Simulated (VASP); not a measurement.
# TiAu (P4/mmm) in VASP: a series of runs, part 2 of 2

VASP 6.6.1. The steps go on from the part before.

**3. Electric field gradients, PBEsol (equal xx and yy strain of +1 %)**

Input file INCAR:

```
  PREC = Accurate
  ENCUT = 520
  EDIFF = 1E-8
  ISMEAR = -1
  SIGMA = 0.08
  LREAL = False
  LASPH = True
  NELM = 60
  ALGO = Normal
  ISIF = 2
  LWAVE = False
  LCHARG = False
  GGA = PS
  LEFG = True
  NBANDS = 18
```

Input file KPOINTS:

```
regular mesh
0
Gamma
  10 10 10
```

Input file POSCAR:

```
TiAu
1.0
    3.2865400000      0.0000000000      0.0000000000
    0.0000000000      3.2865400000      0.0000000000
    0.0000000000      0.0000000000      3.2540000000
Ti Au
1 1
Direct
    0.5000000000      0.5000000000      0.5000000000
    0.0000000000      0.0000000000      0.0000000000
```

Potentials or basis: VASP PAW PBE potentials, release 64 (Ti_sv, Au).

Run with:

```console
$ cat potpaw_PBE.64/Ti_sv/POTCAR potpaw_PBE.64/Au/POTCAR > POTCAR
$ mpirun -np 1 vasp_std > vasp.out
```

OUTCAR:

```text
PREC = Accurate
   ENCUT = 520
   EDIFF = 1E-8
   ISMEAR = -1
   LREAL = False
   LASPH = True
   NELM = 60
   ISIF = 2
   GGA = PS

 ion  position               nearest neighbor table
   1  0.500  0.500  0.500-   2 2.84   2 2.84   2 2.84   2 2.84   2 2.84   2 2.84   2 2.84   2 2.84

   2  0.000  0.000  0.000-   1 2.84   1 2.84   1 2.84   1 2.84   1 2.84   1 2.84   1 2.84   1 2.84

  LATTYP: Found a simple tetragonal cell.
 ALAT       =     3.2865400000
 C/A-ratio  =     0.9900990099

  Lattice vectors:

 A1 = (   3.2865400000,   0.0000000000,   0.0000000000)
 A2 = (   0.0000000000,   3.2865400000,   0.0000000000)
 A3 = (   0.0000000000,   0.0000000000,   3.2540000000)

Analysis of symmetry for initial positions (statically):
=====================================================================
 Subroutine PRICEL returns:
 Original cell was already a primitive cell.

 Routine SETGRP: Setting up the symmetry group for a
 simple tetragonal supercell.

 Subroutine GETGRP returns: Found 16 space group operations
 (whereof 16 operations were pure point group operations)
 out of a pool of 16 trial point group operations.

The static configuration has the point symmetry D_4h.

Analysis of symmetry for dynamics (positions and initial velocities):
=====================================================================
 Subroutine PRICEL returns:
 Original cell was already a primitive cell.

 Routine SETGRP: Setting up the symmetry group for a
 simple tetragonal supercell.

 Subroutine GETGRP returns: Found 16 space group operations
 (whereof 16 operations were pure point group operations)
 out of a pool of 16 trial point group operations.

The dynamic configuration has the point symmetry D_4h.

 Subroutine INISYM returns: Found 16 space group operations
 (whereof 16 operations are pure point group operations),
 and found     1 'primitive' translations

----------------------------------------------------------------------------------------

                                     Primitive cell

  volume of cell :      35.1476

  direct lattice vectors                    reciprocal lattice vectors
     3.286540000  0.000000000  0.000000000     0.304271361  0.000000000  0.000000000
     0.000000000  3.286540000  0.000000000     0.000000000  0.304271361  0.000000000
     0.000000000  0.000000000  3.254000000     0.000000000  0.000000000  0.307314075

  length of vectors
     3.286540000  3.286540000  3.254000000     0.304271361  0.304271361  0.307314075

  position of ions in fractional coordinates (direct lattice)
     0.500000000  0.500000000  0.500000000
     0.000000000  0.000000000  0.000000000

  ion indices of the primitive-cell ions
   primitive index   ion index
                 1           1
                 2           2

----------------------------------------------------------------------------------------

 KPOINTS: regular mesh
[... 72 lines left out ...]
   IBRION =     -1    ionic relax: 0-MD 1-quasi-New 2-CG
   NFREE  =      0    steps in history (QN), initial steepest desc. (CG)
   ISIF   =      2    stress and relaxation
   ISYM   =      2    0-nonsym 1-usesym 2-fastsym
   POTIM  = 0.5000    time-step for ionic-motion
   TEBEG  =    0.0;   TEEND  =   0.0 temperature during run
   PSTRESS=    0.0 pullay stress
   NELECT =      23.0000    total number of electrons
   NUPDOWN=      -1.0000    fix difference up-down
   EMIN   =  10.00;   EMAX   =-10.00  energy-range for DOS
   EFERMI =   0.00;   METHOD = LEGACY
   ISMEAR =    -1;   SIGMA  =   0.08  broadening in eV -4-tet -1-fermi 0-gaus
   EFERMI_NEDOS =   21; number of points for ismear=-14 and -15
   IALGO  =     38    algorithm
   IMIX   =      4    mixing-type and parameters
     AMIX     =   0.40;   BMIX     =  1.00
     AMIX_MAG =   1.60;   BMIX_MAG =  1.00
  volume/ion in A,a.u.               =      17.57       118.59
  Fermi-wavevector in a.u.,A,eV,Ry     =   1.421300  2.685867 27.485029  2.020093
  Thomas-Fermi vector in A             =   2.542124
   LORBIT       =      0    0 simple, 1 ext, 2 COOP (PROOUT), +10 PAW based schemes
   GGA     = PS    functional components
   LHFCALC =     F    Hartree Fock is set to
   AEXX    =    0.0000 exact exchange contribution
   IVDW    =     0    specifies the selected vdW correction
   LEPSILON=     F    determine dielectric tensor
   LRPA    =     F    only Hartree local field effects (RPA)
 non-spin polarized calculation
  energy-cutoff  :      520.00
  volume of cell :       35.15
 maximum number of plane-waves:       960
   NGX = 13   NGY = 13   NGZ = 13

 number of electron      23.0000006 magnetization

 Free energy of the ion-electron system (eV)
  ---------------------------------------------------
  ext. energy  EPLUGINS =         0.00000000
  ---------------------------------------------------
  free energy    TOTEN  =       -12.93008553 eV

  energy without entropy =      -12.85618844  energy(sigma->0) =      -12.89313698

 E-fermi :   8.8894     XC(G=0): -12.1539

 val. band max:        8.8894251232   @ k =   0.2000   0.0000   0.2000
 cond. band min:       8.8924424245   @ k =   0.2000   0.0000   0.3000
 fundamental gap:      0.0030173014
 Fermi energy:         8.8894312241

 k-point     1 :       0.0000    0.0000    0.0000
  band No.  band energies     occupation
      1     -48.3963      2.00000
      2     -24.6773      2.00000
      3     -24.6773      2.00000
      4     -24.6583      2.00000
      5       0.3497      2.00000
      6       2.8218      2.00000
[... 481 lines left out ...]
      5       1.1578      2.00000
      6       3.0765      2.00000
[... 10 lines left out ...]
     17      16.2479      0.00000
     18      17.2988      0.00000

 [... further k-points ...]

------------------------ aborting loop because EDIFF is reached ----------------------------------------

  FORCE on cell =-STRESS in cart. coord.  units (eV):
  Direction    XX          YY          ZZ          XY          YZ          ZX
  --------------------------------------------------------------------------------------
  -------------------------------------------------------------------------------------
  Total       -1.6376608     -1.6376608     -1.6579393      0.0000000      0.0000000      0.0000000
  in kB      -74.6516034    -74.6516034    -75.5759858      0.0000000      0.0000000      0.0000000
  external PRESSURE =     -74.9597309 kB  Pullay stress =       0.0000000 kB

 VOLUME and BASIS-vectors are now :
 -----------------------------------------------------------------------------
  energy-cutoff  :      520.00
  volume of cell :       35.15
      direct lattice vectors                 reciprocal lattice vectors
     3.286540000  0.000000000  0.000000000     0.304271361  0.000000000  0.000000000
     0.000000000  3.286540000  0.000000000     0.000000000  0.304271361  0.000000000
     0.000000000  0.000000000  3.254000000     0.000000000  0.000000000  0.307314075

 POSITION                                       TOTAL-FORCE (eV/Angst)
 -----------------------------------------------------------------------------------
      1.64327      1.64327      1.62700         0.000000      0.000000      0.000000
      0.00000      0.00000      0.00000         0.000000      0.000000      0.000000
 -----------------------------------------------------------------------------------
    total drift:                                0.000000      0.000000     -0.000000

  FREE ENERGIE OF THE ION-ELECTRON SYSTEM (eV)
  ---------------------------------------------------
  free  energy   TOTEN  =       -12.9300855292 eV

  energy  without entropy=      -12.8561884380  energy(sigma->0) =      -12.89313698

 Electric field gradients (V/A^2)
---------------------------------------------------------------------
 ion       V_xx      V_yy      V_zz      V_xy      V_xz      V_yz
---------------------------------------------------------------------
   1       0.640     0.640    -1.279     0.000    -0.000    -0.000
   2      -0.959    -0.959     1.918     0.000    -0.000    -0.000
---------------------------------------------------------------------

 Electric field gradients after diagonalization (V/A^2)
 (convention: |V_zz| > |V_xx| > |V_yy|)
----------------------------------------------------------------------
 ion       V_xx      V_yy      V_zz     asymmetry (V_yy - V_xx)/ V_zz
----------------------------------------------------------------------
   1       0.640     0.640    -1.279       0.000
   2      -0.959    -0.959     1.918       0.000
----------------------------------------------------------------------

           NMR quadrupolar parameters

 Cq : quadrupolar parameter    Cq=e*Q*V_zz/h
 eta: asymmetry parameters     (V_yy - V_xx)/ V_zz
 Q  : nuclear electric quadrupole moment in mb (millibarn)
----------------------------------------------------------------------
 ion       Cq(MHz)       eta       Q (mb)
----------------------------------------------------------------------
   1      -0.003       0.000       1.000
   2       0.005       0.000       1.000
----------------------------------------------------------------------
```

OSZICAR:

```text
N       E                     dE             d eps       ncg     rms          rms(c)
DAV:   1     0.201737684778E+03    0.20174E+03   -0.11765E+04  4560   0.140E+03
DAV:   2    -0.335025547256E-01   -0.20177E+03   -0.19621E+03  4738   0.373E+02
DAV:   3    -0.144534603414E+02   -0.14420E+02   -0.14229E+02  7032   0.899E+01
DAV:   4    -0.150623696215E+02   -0.60891E+00   -0.60585E+00  5518   0.150E+01
DAV:   5    -0.150794513290E+02   -0.17082E-01   -0.17077E-01  5534   0.239E+00    0.112E+01
DAV:   6    -0.131165369985E+02    0.19629E+01   -0.74913E+00  4836   0.266E+01    0.372E+00
DAV:   7    -0.130029155769E+02    0.11362E+00   -0.14737E+00  4840   0.113E+01    0.345E+00
DAV:   8    -0.129348888204E+02    0.68027E-01   -0.28128E-01  5022   0.474E+00    0.156E+00
DAV:   9    -0.129304648178E+02    0.44240E-02   -0.27233E-02  5218   0.191E+00    0.168E-01
DAV:  10    -0.129300592220E+02    0.40560E-03   -0.30865E-03  5148   0.500E-01    0.666E-02
DAV:  11    -0.129301000384E+02   -0.40816E-04   -0.34692E-04  5274   0.156E-01    0.322E-02
DAV:  12    -0.129300851056E+02    0.14933E-04   -0.45927E-05  5528   0.791E-02    0.138E-02
DAV:  13    -0.129300860334E+02   -0.92777E-06   -0.55066E-06  4824   0.217E-02    0.679E-03
DAV:  14    -0.129300855030E+02    0.53032E-06   -0.24870E-06  4930   0.141E-02    0.929E-04
DAV:  15    -0.129300855449E+02   -0.41855E-07   -0.49827E-08  5040   0.219E-03    0.395E-04
DAV:  16    -0.129300855328E+02    0.12078E-07   -0.34093E-09  2702   0.671E-04    0.135E-04
DAV:  17    -0.129300855292E+02    0.35775E-08   -0.83282E-10  2530   0.258E-04
   1 F= -.12930086E+02 E0= -.12893137E+02  d E =-.738971E-01
```

It took 74 s on 1 thread of Intel Xeon 8259CL, shared host; peak memory 0.21 GiB.

Results:

```
Free energy                             : -12.9301 eV
Pressure                                : -7.5 GPa
Band gap on the k mesh                  : zero (an odd number of electrons rules out a gap without spin polarisation)
Largest electric field gradient by atom : Ti -1.3; Au +1.9 V/Å²
```

Levels at points of the mesh, in eV from the Fermi level:
| k point | band 10 | band 11 | band 12 | band 13 | band 14 | band 15 |
| --- | --- | --- | --- | --- | --- | --- |
| (0.00, 0.00, 0.00) | -4.26 | 0.25 | 0.29 | 1.89 | 1.90 | 1.90 |
| (0.50, 0.00, 0.00) | -3.82 | -2.43 | -0.74 | 0.24 | 0.31 | 1.41 |
| (0.50, 0.50, 0.00) | -2.11 | -0.34 | -0.34 | 0.64 | 1.88 | 1.88 |
| (0.00, 0.00, 0.50) | -3.78 | -2.31 | -0.72 | 0.23 | 0.23 | 1.37 |
| (0.50, 0.00, 0.50) | -2.02 | -0.29 | -0.27 | 0.71 | 1.86 | 1.88 |
| (0.50, 0.50, 0.50) | -1.84 | -1.84 | -1.82 | 2.12 | 2.16 | 2.23 |

Electric field gradients, principal values (V/Å²):
```csv
atom,least,middle,greatest (by size)
1 Ti,0.640,0.640,-1.279
2 Au,-0.959,-0.959,1.918
```

Caveat: the cell differs from its parent crystal (equal xx and yy strain of +1 %); the cell stands under tension; without QUAD_EFG the Cq values of the log hold for a quadrupole moment of 1 mb, not for the nuclei; the PAW data sets were made with another functional, which shifts forces and pressure a little; spin-orbit coupling is left out, which moves the levels of the heavy elements.

**4. Electric field gradients, PBEsol (equal xx and yy strain of +2 %)**

Input file INCAR:

```
SYSTEM = TiAu
PREC = Accurate ; ENCUT = 520
EDIFF = 1E-8 ; ISMEAR = -1
SIGMA = 0.08 ; LREAL = .False.
LASPH = .True. ; NELM = 60
ALGO = Normal ; ISIF = 2
LWAVE = .False. ; LCHARG = .False.
GGA = PS ; LEFG = .True.
NBANDS = 18
```

Input file KPOINTS:

```
Automatic mesh
0
Gamma
  10 10 10
  0 0 0
```

Input file POSCAR:

```
TiAu
1.0
    3.3190800000      0.0000000000      0.0000000000
    0.0000000000      3.3190800000      0.0000000000
    0.0000000000      0.0000000000      3.2540000000
Ti Au
1 1
Direct
    0.5000000000      0.5000000000      0.5000000000
    0.0000000000      0.0000000000      0.0000000000
```

Potentials or basis: VASP PAW PBE potentials, release 64 (Ti_sv, Au).

Run with:

```console
$ cat potpaw_PBE.64/Ti_sv/POTCAR potpaw_PBE.64/Au/POTCAR > POTCAR
$ mpirun -np 1 vasp_std > vasp.out
```

OUTCAR:

```text
SYSTEM = TiAu
   PREC = Accurate
   ENCUT = 520
   EDIFF = 1E-8
   ISMEAR = -1
   LREAL = .False.
   LASPH = .True.
   NELM = 60
   ISIF = 2
   GGA = PS

 ion  position               nearest neighbor table
   1  0.500  0.500  0.500-   2 2.86   2 2.86   2 2.86   2 2.86   2 2.86   2 2.86   2 2.86   2 2.86

   2  0.000  0.000  0.000-   1 2.86   1 2.86   1 2.86   1 2.86   1 2.86   1 2.86   1 2.86   1 2.86

  LATTYP: Found a simple tetragonal cell.
 ALAT       =     3.3190800000
 C/A-ratio  =     0.9803921569

  Lattice vectors:

 A1 = (   3.3190800000,   0.0000000000,   0.0000000000)
 A2 = (   0.0000000000,   3.3190800000,   0.0000000000)
 A3 = (   0.0000000000,   0.0000000000,   3.2540000000)

Analysis of symmetry for initial positions (statically):
=====================================================================
 Subroutine PRICEL returns:
 Original cell was already a primitive cell.

 Routine SETGRP: Setting up the symmetry group for a
 simple tetragonal supercell.
[... 694 lines left out ...]
      direct lattice vectors                 reciprocal lattice vectors
     3.319080000  0.000000000  0.000000000     0.301288309  0.000000000  0.000000000
     0.000000000  3.319080000  0.000000000     0.000000000  0.301288309  0.000000000
     0.000000000  0.000000000  3.254000000     0.000000000  0.000000000  0.307314075

 POSITION                                       TOTAL-FORCE (eV/Angst)
 -----------------------------------------------------------------------------------
      1.65954      1.65954      1.62700         0.000000      0.000000      0.000000
      0.00000      0.00000      0.00000         0.000000      0.000000      0.000000
 -----------------------------------------------------------------------------------
    total drift:                                0.000000      0.000000      0.000000

  FREE ENERGIE OF THE ION-ELECTRON SYSTEM (eV)
  ---------------------------------------------------
  free  energy   TOTEN  =       -12.8928498610 eV

  energy  without entropy=      -12.8170430913  energy(sigma->0) =      -12.85494648

 Electric field gradients (V/A^2)
---------------------------------------------------------------------
 ion       V_xx      V_yy      V_zz      V_xy      V_xz      V_yz
---------------------------------------------------------------------
   1       1.263     1.263    -2.526     0.000    -0.000     0.000
   2      -1.723    -1.723     3.447     0.000    -0.000    -0.000
---------------------------------------------------------------------

 Electric field gradients after diagonalization (V/A^2)
 (convention: |V_zz| > |V_xx| > |V_yy|)
----------------------------------------------------------------------
 ion       V_xx      V_yy      V_zz     asymmetry (V_yy - V_xx)/ V_zz
----------------------------------------------------------------------
   1       1.263     1.263    -2.526       0.000
   2      -1.723    -1.723     3.447       0.000
----------------------------------------------------------------------

           NMR quadrupolar parameters

 Cq : quadrupolar parameter    Cq=e*Q*V_zz/h
 eta: asymmetry parameters     (V_yy - V_xx)/ V_zz
 Q  : nuclear electric quadrupole moment in mb (millibarn)
----------------------------------------------------------------------
 ion       Cq(MHz)       eta       Q (mb)
----------------------------------------------------------------------
   1      -0.006       0.000       1.000
   2       0.008       0.000       1.000
----------------------------------------------------------------------
```

stdout:

```text
POSCAR found type information on POSCAR TiAu
 POSCAR found :  2 types and       2 ions
 scaLAPACK will be used
 -----------------------------------------------------------------------------
|                                                                             |
|                                                                             |
|     You enforced a specific xc type in the INCAR file but a different       |
|     I HOPE YOU KNOW WHAT YOU ARE DOING!                                     |
|                                                                             |
 -----------------------------------------------------------------------------

 LDA part: xc-table for (Slater+PW92), standard interpolation
 POSCAR, INCAR and KPOINTS ok, starting setup
 FFT: planning ... GRIDC
 FFT: planning ... GRID_SOFT
 FFT: planning ... GRID
 WAVECAR not read
 entering main loop
ion   1

ion   2
```

Run time: 1.8 min. Hardware: 1 thread of Intel Xeon 8259CL, shared host; peak memory 0.22 GiB.

What came out:

* Free energy: -12.8928 eV
* Pressure: -9.8 GPa
* Band gap on the k mesh: zero (an odd number of electrons rules out a gap without spin polarisation)
* Largest electric field gradient by atom: Ti -2.5; Au +3.4 V/Å²

Stress tensor (GPa, compression positive):
```
-9.73  0.00  0.00
 0.00 -9.73  0.00
 0.00  0.00 -9.89
```

Electric field gradients, principal values (V/Å²):
| atom | least | middle | greatest (by size) |
| --- | --- | --- | --- |
| 1 Ti | 1.263 | 1.263 | -2.526 |
| 2 Au | -1.723 | -1.723 | 3.447 |

Caveat: the cell differs from its parent crystal (equal xx and yy strain of +2 %); the cell stands under tension; without QUAD_EFG the Cq values of the log hold for a quadrupole moment of 1 mb, not for the nuclei; the PAW data sets were made with another functional, which shifts forces and pressure a little; spin-orbit coupling is left out, which moves the levels of the heavy elements.
